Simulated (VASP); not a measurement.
# Li3Pd (I4/mmm) in VASP: single point with PBEsol

Aim: the single point of Li3Pd with PBEsol.

All numbers are computed with VASP 6.6.1; they aren't measurements. Logs are shortened: lines on timing, memory, paths and dates and some standing lists are left out, and cuts for length are marked.

## Step 1: The cell of the first run

Symmetry: I4/mmm, No. 139, tetragonal system. Conventional cell: a = 3.904 Å, b = 3.904 Å, c = 7.467 Å, α = 90.00°, β = 90.00°, γ = 90.00°. Li (site symmetry -4m2) has 14 Li at 2.70 to 3.90 Å and 4 Pd at 2.70 Å within 4.0 Å. Li (site symmetry 4/mmm) has 12 Li at 2.70 to 3.90 Å and 6 Pd at 2.76 to 3.73 Å within 4.0 Å. Within 4.0 Å of Pd (site symmetry 4/mmm) lie 14 Li at 2.70 to 3.73 Å and 4 Pd at 3.90 Å.

## Step 2: Single point, PBEsol

INCAR

```
SYSTEM = Li3Pd
  ALGO = Normal
  EDIFF = 1E-6
  ENCUT = 750
  GGA = PS
  GGA_COMPAT = .False.
  ISIF = 2
  ISMEAR = 1
  LASPH = .True.
  LCHARG = .True.
  LELF = .True.
  LREAL = .False.
  LVHAR = .True.
  LWAVE = .False.
  NBANDS = 18
  NELM = 120
  PREC = Accurate
  SIGMA = 0.05
```

KPOINTS

```
k-points
0
Gamma
  15 15 15
  0 0 0
```

POSCAR

```
Li3Pd
1.0
   -1.9520728110      1.9520728110      3.7336944356
    1.9520728110     -1.9520728110      3.7336944356
    1.9520728110      1.9520728110     -3.7336944356
Li Pd
3 1
Direct
    0.7500000000      0.2500000000      0.5000000000
    0.2500000000      0.7500000000      0.5000000000
    0.5000000000      0.5000000000      0.0000000000
    0.0000000000      0.0000000000      0.0000000000
```

Potentials or basis: VASP PAW PBE potentials, release 64 (Li_sv, Pd).

Launch:

```console
> cat potpaw_PBE.64/Li_sv/POTCAR potpaw_PBE.64/Pd/POTCAR > POTCAR
> mpirun -np 1 vasp_std > vasp.out
```

OUTCAR:

```text
SYSTEM = Li3Pd
   EDIFF = 1E-6
   ENCUT = 750
   GGA = PS
   ISIF = 2
   ISMEAR = 1
   LASPH = .True.
   LREAL = .False.
   NELM = 120
   PREC = Accurate

 ion  position               nearest neighbor table
   1  0.750  0.250  0.500-   4 2.70   4 2.70   4 2.70   4 2.70
   2  0.250  0.750  0.500-   4 2.70   4 2.70   4 2.70   4 2.70
   3  0.500  0.500  0.000-   4 2.76   4 2.76   4 2.76   4 2.76
   4  0.000  0.000  0.000-   1 2.70   2 2.70   1 2.70   2 2.70   1 2.70   2 2.70   1 2.70   2 2.70
                             3 2.76   3 2.76   3 2.76   3 2.76

  LATTYP: Found a body centered tetragonal cell.
 ALAT       =     3.9041456220
 C/A-ratio  =     1.9126819525

  Lattice vectors:

 A1 = (  -1.9520728110,   1.9520728110,   3.7336944356)
 A2 = (   1.9520728110,  -1.9520728110,   3.7336944356)
 A3 = (   1.9520728110,   1.9520728110,  -3.7336944356)

Analysis of symmetry for initial positions (statically):
=====================================================================
 Subroutine PRICEL returns:
 Original cell was already a primitive cell.

 Routine SETGRP: Setting up the symmetry group for a
 body centered tetragonal supercell.

 Subroutine GETGRP returns: Found 16 space group operations
 (whereof 16 operations were pure point group operations)
 out of a pool of 16 trial point group operations.

The static configuration has the point symmetry D_4h.

Analysis of symmetry for dynamics (positions and initial velocities):
=====================================================================
 Subroutine PRICEL returns:
 Original cell was already a primitive cell.

 Routine SETGRP: Setting up the symmetry group for a
 body centered tetragonal supercell.

 Subroutine GETGRP returns: Found 16 space group operations
 (whereof 16 operations were pure point group operations)
 out of a pool of 16 trial point group operations.

The dynamic configuration has the point symmetry D_4h.

 Subroutine INISYM returns: Found 16 space group operations
 (whereof 16 operations are pure point group operations),
 and found     1 'primitive' translations

----------------------------------------------------------------------------------------

                                     Primitive cell

  volume of cell :      56.9103

  direct lattice vectors                    reciprocal lattice vectors
[... 91 lines left out ...]
   EDIFF  = 0.1E-05   stopping-criterion for ELM
   LREAL  =      F    real-space projection
   EDIFFG = 0.1E-04   stopping-criterion for IOM
   NSW    =      0    number of steps for IOM
   IBRION =     -1    ionic relax: 0-MD 1-quasi-New 2-CG
   NFREE  =      0    steps in history (QN), initial steepest desc. (CG)
   ISIF   =      2    stress and relaxation
   ISYM   =      2    0-nonsym 1-usesym 2-fastsym
   POTIM  = 0.5000    time-step for ionic-motion
   TEBEG  =    0.0;   TEEND  =   0.0 temperature during run
   PSTRESS=    0.0 pullay stress
   NELECT =      19.0000    total number of electrons
   NUPDOWN=      -1.0000    fix difference up-down
   EMIN   =  10.00;   EMAX   =-10.00  energy-range for DOS
   EFERMI =   0.00;   METHOD = LEGACY
   ISMEAR =     1;   SIGMA  =   0.05  broadening in eV -4-tet -1-fermi 0-gaus
   EFERMI_NEDOS =   21; number of points for ismear=-14 and -15
   IALGO  =     38    algorithm
   IMIX   =      4    mixing-type and parameters
     AMIX     =   0.40;   BMIX     =  1.00
     AMIX_MAG =   1.60;   BMIX_MAG =  1.00
  volume/ion in A,a.u.               =      14.23        96.01
  Fermi-wavevector in a.u.,A,eV,Ry     =   1.135697  2.146156 17.548895  1.289807
  Thomas-Fermi vector in A             =   2.272402
   LORBIT       =      0    0 simple, 1 ext, 2 COOP (PROOUT), +10 PAW based schemes
   GGA     = PS    functional components
   LHFCALC =     F    Hartree Fock is set to
   AEXX    =    0.0000 exact exchange contribution
   IVDW    =     0    specifies the selected vdW correction
   LEPSILON=     F    determine dielectric tensor
   LRPA    =     F    only Hartree local field effects (RPA)
 non-spin polarized calculation
 Methfessel and Paxton  Order N= 1 SIGMA  =   0.05
  energy-cutoff  :      750.00
  volume of cell :       56.91
 maximum number of plane-waves:      2689
 NGX is ok and might be reduce to    42
   NGX = 21   NGY = 21   NGZ = 21

 number of electron      19.0000006 magnetization

 Free energy of the ion-electron system (eV)
  ---------------------------------------------------
  ext. energy  EPLUGINS =         0.00000000
  ---------------------------------------------------
  free energy    TOTEN  =       -12.85404167 eV

  energy without entropy =      -12.85401667  energy(sigma->0) =      -12.85403334

 E-fermi :   3.6192     XC(G=0):  -9.3961

 val. band max:        3.6127102592   @ k =   0.4000   0.2667   0.1333
 cond. band min:       3.6268106141   @ k =   0.3333   0.3333   0.1333
 fundamental gap:      0.0141003549
 Fermi energy:         3.6192015883

 k-point     1 :       0.0000    0.0000    0.0000
  band No.  band energies     occupation
      1     -41.5073      2.00000
      2     -41.3549      2.00000
      3     -41.3217      2.00000
      4      -1.1102      2.00000
      5       0.8384      2.00000
      6       1.1353      2.00000
[... 481 lines left out ...]
      5       0.9637      2.00000
      6       1.0220      2.00000
[... 10 lines left out ...]
     17      13.6983      0.00000
     18      14.7544      0.00000

 [... further k-points ...]

------------------------ aborting loop because EDIFF is reached ----------------------------------------

  FORCE on cell =-STRESS in cart. coord.  units (eV):
  Direction    XX          YY          ZZ          XY          YZ          ZX
  --------------------------------------------------------------------------------------
  -------------------------------------------------------------------------------------
  Total        0.0239991      0.0239991     -0.2123573      0.0000000      0.0000000      0.0000000
  in kB        0.6756389      0.6756389     -5.9784288      0.0000000      0.0000000      0.0000000
  external PRESSURE =      -1.5423837 kB  Pullay stress =       0.0000000 kB

 VOLUME and BASIS-vectors are now :
 -----------------------------------------------------------------------------
  energy-cutoff  :      750.00
  volume of cell :       56.91
      direct lattice vectors                 reciprocal lattice vectors
    -1.952072811  1.952072811  3.733694436     0.000000000  0.256137987  0.133915619
     1.952072811 -1.952072811  3.733694436     0.256137987  0.000000000  0.133915619
     1.952072811  1.952072811 -3.733694436     0.256137987  0.256137987  0.000000000

 POSITION                                       TOTAL-FORCE (eV/Angst)
 -----------------------------------------------------------------------------------
     -0.00000      1.95207      1.86685        -0.000000     -0.000000      0.000000
      1.95207     -0.00000      1.86685         0.000000     -0.000000     -0.000000
      0.00000      0.00000      3.73369        -0.000000      0.000000      0.000000
      0.00000      0.00000      0.00000        -0.000000      0.000000      0.000000
 -----------------------------------------------------------------------------------
    total drift:                               -0.000000     -0.000000      0.000000

  FREE ENERGIE OF THE ION-ELECTRON SYSTEM (eV)
  ---------------------------------------------------
  free  energy   TOTEN  =       -12.8540416684 eV

  energy  without entropy=      -12.8540166749  energy(sigma->0) =      -12.85403334
```

stdout:

```text
POSCAR found type information on POSCAR LiPd
 POSCAR found :  2 types and       4 ions
 scaLAPACK will be used
 -----------------------------------------------------------------------------
|                                                                             |
|                                                                             |
|     You enforced a specific xc type in the INCAR file but a different       |
|     I HOPE YOU KNOW WHAT YOU ARE DOING!                                     |
|                                                                             |
 -----------------------------------------------------------------------------

 LDA part: xc-table for (Slater+PW92), standard interpolation
 POSCAR, INCAR and KPOINTS ok, starting setup
 FFT: planning ... GRIDC
 FFT: planning ... GRID_SOFT
 FFT: planning ... GRID
 WAVECAR not read
 entering main loop
```

Wall time 12 min (1 thread of Intel Xeon Platinum 8375C at 2.90GHz (Ice Lake), shared host); peak memory 0.6 GiB.

What came out:

```yaml
Free_energy: -12.8540 eV
Pressure: -0.2 GPa
Band_gap_on_the_k_mesh: zero (an odd number of electrons rules out a gap without spin polarisation)
```

Caveat: the PAW data sets were made with another functional, which shifts forces and pressure a little.
